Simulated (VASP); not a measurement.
Write the native input for VASP 6.6.1 that does the following.

| Item | Value |
| --- | --- |
| Task | relaxation of cell and atoms |
| Functional | PBEsol |
| Potentials or basis | VASP PAW PBE potentials, release 64 (Sn_d, As) |
| Cutoff | 700 eV |
| k mesh | 10 × 10 × 10 |
| Occupations | gaussian, width 0.02 eV |
| Spin | no spin polarisation |
| Further INCAR settings | ALGO = Normal; EDIFF = 1e-07; IBRION = 2; EDIFFG = -0.002; NSW = 80; ISIF = 3 |

The structure of SnAs lies in POSCAR:

```
SnAs                                    
1.0
   -0.0000000000      2.8588994244      2.8588994244
    2.8588994244      0.0000000000      2.8588994244
    2.8588994244      2.8588994244     -0.0000000000
  Sn              As            
     1     1
Direct
     0.0000000000000000    0.0000000000000000    0.0000000000000000
     0.5000000000000000    0.5000000000000000    0.5000000000000000
```

One way to write it, as run:

INCAR

```
SYSTEM = SnAs
PREC = Accurate
ENCUT = 700
EDIFF = 1E-7
ISMEAR = 0
SIGMA = 0.02
LREAL = .FALSE.
LASPH = .TRUE.
NELM = 100
ALGO = Normal
ISIF = 3
LWAVE = .FALSE.
LCHARG = .FALSE.
GGA = PS
IBRION = 2
NSW = 80
EDIFFG = -0.002
```

KPOINTS

```
regular mesh
0
G
  10 10 10
  0 0 0
```

Potentials or basis: VASP PAW PBE potentials, release 64 (Sn_d, As).

The run is started by

```sh
$ cat potpaw_PBE.64/Sn_d/POTCAR potpaw_PBE.64/As/POTCAR > POTCAR
$ mpirun -np 1 vasp_std > vasp.out
```

It gave:

The pressure after relaxing is 0.0 GPa and the band gap on the k mesh is none (metal or under the smearing width).

Caveat: the relaxation stopped at its first step, so nothing moved; the PAW data sets were made with another functional, which shifts forces and pressure a little.

It took 44 s on 1 thread of AMD EPYC 7R13 Processor (Zen 3) (shared host), peak memory 0.2 GiB.
